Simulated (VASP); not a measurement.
# IrO (P3m1) in VASP: relaxation of cell and atoms with revPBE

Aim: the relaxation of cell and atoms of IrO with revPBE.

All numbers are computed with VASP 6.6.1; they aren't measurements. Logs are shortened: lines on timing, memory, paths and dates and some standing lists are left out, and cuts for length are marked.

## (1) The cell of the first run

The typed cell holds 4 atoms: a = 3.422 Å, b = 3.422 Å, c = 5.596 Å, α = 90.00°, β = 90.00°, γ = 120.00°.

## (2) Relaxation of cell and atoms, revPBE

INCAR reads:

```
PREC     = Accurate       # precision mode
ENCUT    = 600            # plane-wave cutoff, eV
EDIFF    = 1E-7           # SCF threshold, eV
ISMEAR   = -1             # smearing method
SIGMA    = 0.05           # smearing width, eV
LREAL    = False          # projectors in reciprocal space
LASPH    = True           # aspherical terms in the spheres
NELM     = 60             # most SCF steps
ALGO     = Normal         # electronic algorithm
ISIF     = 3              # what is computed and relaxed
LWAVE    = False          # write WAVECAR
LCHARG   = False          # write CHGCAR
GGA      = RE             # functional
IBRION   = 2              # ionic algorithm
NSW      = 70             # ionic steps
EDIFFG   = -0.02          # ionic threshold
```

KPOINTS reads:

```
regular mesh
0
Gamma
  8 8 4
```

POSCAR reads:

```
IrO
1.0
    3.4224802100      0.0000000000      0.0000000000
   -1.7112401000      2.9639548100      0.0000000000
    0.0000000000      0.0000000000      5.5963533600
Ir O
2 2
Direct
    0.3333333300      0.6666666700      0.5033624100
    0.0000000000      0.0000000000      0.0034741400
    0.3333333300      0.6666666700      0.8715556000
    0.0000000000      0.0000000000      0.3716088500
```

Potentials or basis: VASP PAW PBE potentials, release 64 (Ir, O).

Command:

```bash
$ cat potpaw_PBE.64/Ir/POTCAR potpaw_PBE.64/O/POTCAR > POTCAR
$ mpirun -np 1 vasp_std > vasp.out
```

OUTCAR:

```text
PREC = Accurate
   ENCUT = 600
   EDIFF = 1E-7
   ISMEAR = -1
   LREAL = False
   LASPH = True
   NELM = 60
   ISIF = 3
   GGA = RE
   IBRION = 2
   NSW = 70
   EDIFFG = -0.02

 ion  position               nearest neighbor table
   1  0.333  0.667  0.503-   3 2.06   4 2.11   4 2.11   4 2.11
   2  0.000  0.000  0.003-   4 2.06   3 2.11   3 2.11   3 2.11
   3  0.333  0.667  0.872-   1 2.06   2 2.11   2 2.11   2 2.11
   4  0.000  0.000  0.372-   2 2.06   1 2.11   1 2.11   1 2.11

  LATTYP: Found a hexagonal cell.
 ALAT       =     3.4224802100
 C/A-ratio  =     1.6351747904

  Lattice vectors:

 A1 = (   3.4224802100,   0.0000000000,   0.0000000000)
 A2 = (  -1.7112401000,   2.9639548100,   0.0000000000)
 A3 = (   0.0000000000,   0.0000000000,   5.5963533600)

Analysis of symmetry for initial positions (statically):
=====================================================================
 Subroutine PRICEL returns:
 Original cell was already a primitive cell.

 Routine SETGRP: Setting up the symmetry group for a
 hexagonal supercell.

 Subroutine GETGRP returns: Found  6 space group operations
 (whereof  6 operations were pure point group operations)
 out of a pool of 24 trial point group operations.

The static configuration has the point symmetry C_3v.

Analysis of symmetry for dynamics (positions and initial velocities):
=====================================================================
 Subroutine PRICEL returns:
 Original cell was already a primitive cell.

 Routine SETGRP: Setting up the symmetry group for a
 hexagonal supercell.

 Subroutine GETGRP returns: Found  6 space group operations
 (whereof  6 operations were pure point group operations)
 out of a pool of 24 trial point group operations.

The dynamic configuration has the point symmetry C_3v.

 Subroutine INISYM returns: Found  6 space group operations
 (whereof  6 operations are pure point group operations),
 and found     1 'primitive' translations

----------------------------------------------------------------------------------------

                                     Primitive cell

  volume of cell :      56.7698

  direct lattice vectors                    reciprocal lattice vectors
[... 109 lines left out ...]
   IMIX   =      4    mixing-type and parameters
     AMIX     =   0.40;   BMIX     =  1.00
     AMIX_MAG =   1.60;   BMIX_MAG =  1.00
  volume/ion in A,a.u.               =      14.19        95.78
  Fermi-wavevector in a.u.,A,eV,Ry     =   1.323557  2.501160 23.834734  1.751804
  Thomas-Fermi vector in A             =   2.453156
   LORBIT       =      0    0 simple, 1 ext, 2 COOP (PROOUT), +10 PAW based schemes
   GGA     = RE    functional components
   LHFCALC =     F    Hartree Fock is set to
   AEXX    =    0.0000 exact exchange contribution
   IVDW    =     0    specifies the selected vdW correction
   LEPSILON=     F    determine dielectric tensor
   LRPA    =     F    only Hartree local field effects (RPA)
 conjugate gradient relaxation of ions
 non-spin polarized calculation
  energy-cutoff  :      600.00
  volume of cell :       56.77
 maximum number of plane-waves:      1926
 NGX is ok and might be reduce to    28
   NGX = 13   NGY = 13   NGZ = 23

--------------------------------------- Ionic step        1  -------------------------------------------

 number of electron      29.9999998 magnetization

 Free energy of the ion-electron system (eV)
  ---------------------------------------------------
  ext. energy  EPLUGINS =         0.00000000
  ---------------------------------------------------
  free energy    TOTEN  =       -22.83534420 eV

  energy without entropy =      -22.80021153  energy(sigma->0) =      -22.81777787

------------------------ aborting loop because EDIFF is reached ----------------------------------------

  FORCE on cell =-STRESS in cart. coord.  units (eV):
  Direction    XX          YY          ZZ          XY          YZ          ZX
  --------------------------------------------------------------------------------------
  -------------------------------------------------------------------------------------
  Total       -2.9074456     -2.9074456      3.2199736     -0.0000000     -0.0000000      0.0000000
  in kB      -82.0549021    -82.0549023     90.8751707     -0.0000001     -0.0000000      0.0000000
  external PRESSURE =     -24.4115446 kB  Pullay stress =       0.0000000 kB
[... 95 lines left out ...]
  FREE ENERGIE OF THE ION-ELECTRON SYSTEM (eV)
  ---------------------------------------------------
  free  energy   TOTEN  =       -22.8494971766 eV

  energy  without entropy=      -22.8324479913  energy(sigma->0) =      -22.84097258

[... ionic steps 4 to 38 ...]

--------------------------------------- Ionic step       39  -------------------------------------------

 number of electron      29.9999997 magnetization

------------------------ aborting loop because EDIFF is reached ----------------------------------------
[... 71 lines left out ...]
--------------------------------------- Ionic step       41  -------------------------------------------

 number of electron      29.9999996 magnetization

 Free energy of the ion-electron system (eV)
  ---------------------------------------------------
  ext. energy  EPLUGINS =         0.00000000
  ---------------------------------------------------
  free energy    TOTEN  =       -25.27807877 eV

  energy without entropy =      -25.24389484  energy(sigma->0) =      -25.26098680

 E-fermi :   7.1321     XC(G=0): -12.5802

 val. band max:        7.1312835391   @ k =  -0.1250   0.5000   0.2500
 cond. band min:       7.2358052326   @ k =   0.3750   0.1250   0.5000
 fundamental gap:      0.1045216935
 Fermi energy:         7.1320757755

 k-point     1 :       0.0000    0.0000    0.0000
  band No.  band energies     occupation
      1     -13.2079      2.00000
      2     -12.4846      2.00000
      3      -2.1339      2.00000
      4      -1.0733      2.00000
      5       1.1401      2.00000
      6       2.7394      2.00000
[... 505 lines left out ...]
      6       0.9957      2.00000
[... 11 lines left out ...]
     18       9.1714      0.00000
     19      12.5931      0.00000

 [... further k-points ...]

------------------------ aborting loop because EDIFF is reached ----------------------------------------

  FORCE on cell =-STRESS in cart. coord.  units (eV):
  Direction    XX          YY          ZZ          XY          YZ          ZX
  --------------------------------------------------------------------------------------
  -------------------------------------------------------------------------------------
  Total       -0.0213039     -0.0213039     -0.0099892     -0.0000000     -0.0000000      0.0000000
  in kB       -0.7219007     -0.7219007     -0.3384917     -0.0000000     -0.0000000      0.0000000
  external PRESSURE =      -0.5940977 kB  Pullay stress =       0.0000000 kB
[... 19 lines left out ...]
  FREE ENERGIE OF THE ION-ELECTRON SYSTEM (eV)
  ---------------------------------------------------
  free  energy   TOTEN  =       -25.2780787690 eV

  energy  without entropy=      -25.2438948390  energy(sigma->0) =      -25.26098680

 reached required accuracy - stopping structural energy minimisation
```

OSZICAR:

```text
N       E                     dE             d eps       ncg     rms          rms(c)
DAV:   1     0.339682148314E+03    0.33968E+03   -0.15719E+04  1330   0.170E+03
DAV:   2     0.124697181240E+02   -0.32721E+03   -0.31646E+03  1342   0.460E+02
DAV:   3    -0.236286703333E+02   -0.36098E+02   -0.33667E+02  1781   0.147E+02
DAV:   4    -0.254526062054E+02   -0.18239E+01   -0.17638E+01  1792   0.313E+01
[... 495 lines left out ...]
DAV:   4    -0.252780848419E+02    0.47623E-05   -0.76433E-05  2364   0.896E-02    0.300E-02
DAV:   5    -0.252780791170E+02    0.57249E-05   -0.25269E-05  2387   0.480E-02    0.870E-03
DAV:   6    -0.252780789470E+02    0.16992E-06   -0.20052E-06  1503   0.126E-02    0.354E-03
DAV:   7    -0.252780788314E+02    0.11568E-06   -0.57432E-07  1437   0.672E-03    0.152E-03
DAV:   8    -0.252780787690E+02    0.62393E-07   -0.10202E-07   770   0.552E-03
  41 F= -.25278079E+02 E0= -.25260987E+02  d E =-.576106E-04
```

CONTCAR:

```text
IrO
   1.00000000000000
     2.7660248670576015   -0.0000000010265875   -0.0000000000000000
    -1.3830124303768865    2.3954478047811576    0.0000000000000000
    -0.0000000000000000    0.0000000000000000    7.1358971352053047
  Ir              O
     2     2
Direct
     0.3333333300000021    0.6666666699999979    0.5537495330001401
     0.0000000000000000    0.0000000000000000    0.0539242496740833
     0.3333333300000021    0.6666666699999979    0.8210860171987256
     0.0000000000000000    0.0000000000000000    0.3212412001270550

  0.00000000E+00  0.00000000E+00  0.00000000E+00
  0.00000000E+00  0.00000000E+00  0.00000000E+00
  0.00000000E+00  0.00000000E+00  0.00000000E+00
  0.00000000E+00  0.00000000E+00  0.00000000E+00
```

Run time: 14 min. Hardware: 1 thread of Intel Xeon Platinum 8488C (Sapphire Rapids), shared host; peak memory 0.23 GiB.

What came out:

```yaml
Free_energy: -25.2781 eV
Relaxed_volume: 11.82 Å³/atom
Relaxed_cell: a = 2.766 Å, b = 2.766 Å, c = 7.136 Å, α = 90.00°, β = 90.00°, γ = 120.00°
Space_group_after_relaxing_to_0.1_Å: P6_3mc (No. 186)
Energy_gained_by_relaxing: 610.7 meV/atom
Ionic_steps: 41
Pressure_after_relaxing: -0.1 GPa
Largest_force_after_relaxing: 0.018 eV/Å
Band_gap_on_the_k_mesh: zero (bands 15 and 16 overlap by 2.14 eV)
```

Forces on the atoms (eV/Å):
```
Ir   0.000  0.000  0.007
Ir   0.000  0.000 -0.018
O    0.000  0.000  0.003
O    0.000  0.000  0.008
```

Step by step:
| step | energy change (eV) | largest force (eV/Å) | pressure (GPa) | volume (Å³) |
| --- | --- | --- | --- | --- |
| 1 | 0.0000 | 0.0376 | -2.44 | 56.77 |
| 3 | -0.0142 | 3.8587 | 43.46 | 48.48 |
| 5 | -0.5226 | 1.3821 | 18.00 | 51.38 |
| 7 | -0.7669 | 2.1056 | 18.13 | 51.74 |
| 9 | -1.2186 | 1.1707 | 8.96 | 53.57 |
| 11 | -1.3090 | 0.3377 | -1.67 | 55.53 |
| 13 | -1.3307 | 0.3694 | -1.44 | 54.92 |
| 15 | -1.4294 | 0.5548 | 0.54 | 52.20 |
| 17 | -1.8151 | 0.1301 | 40.03 | 42.22 |
| 19 | -2.0303 | 1.6779 | 21.72 | 44.28 |
| 21 | -2.0305 | 1.5363 | 23.42 | 44.03 |
| 23 | -2.0372 | 1.3042 | 24.90 | 43.78 |
| 25 | -2.0547 | 1.2730 | 24.24 | 43.87 |
| 27 | -2.1274 | 1.1397 | 20.84 | 44.26 |
| 29 | -2.3269 | 0.7280 | 9.04 | 45.85 |
| 31 | -2.4053 | 0.4192 | -2.36 | 47.87 |
| 33 | -2.4181 | 0.2158 | -1.06 | 47.68 |
| 35 | -2.4233 | 0.0338 | 0.48 | 47.48 |
| 37 | -2.4383 | 0.0360 | 0.17 | 47.37 |
| 39 | -2.4427 | 0.0523 | 0.07 | 47.27 |
| 41 | -2.4427 | 0.0180 | -0.06 | 47.28 |

Final structure:
```yaml
crystal:
  lattice:
    - [2.76602, 0.00000, 0.00000]
    - [-1.38301, 2.39545, 0.00000]
    - [0.00000, 0.00000, 7.13590]
  atoms:
    - { symbol: Ir, position: [0.33333, 0.66667, 0.55375] }
    - { symbol: Ir, position: [0.00000, 0.00000, 0.05392] }
    - { symbol: O, position: [0.33333, 0.66667, 0.82109] }
    - { symbol: O, position: [0.00000, 0.00000, 0.32124] }
```

Caveat: the volume moved by over 15 % at a fixed basis, so the end points are rough; the PAW data sets were made with another functional, which shifts forces and pressure a little; spin-orbit coupling is left out, which moves the levels of the heavy elements.
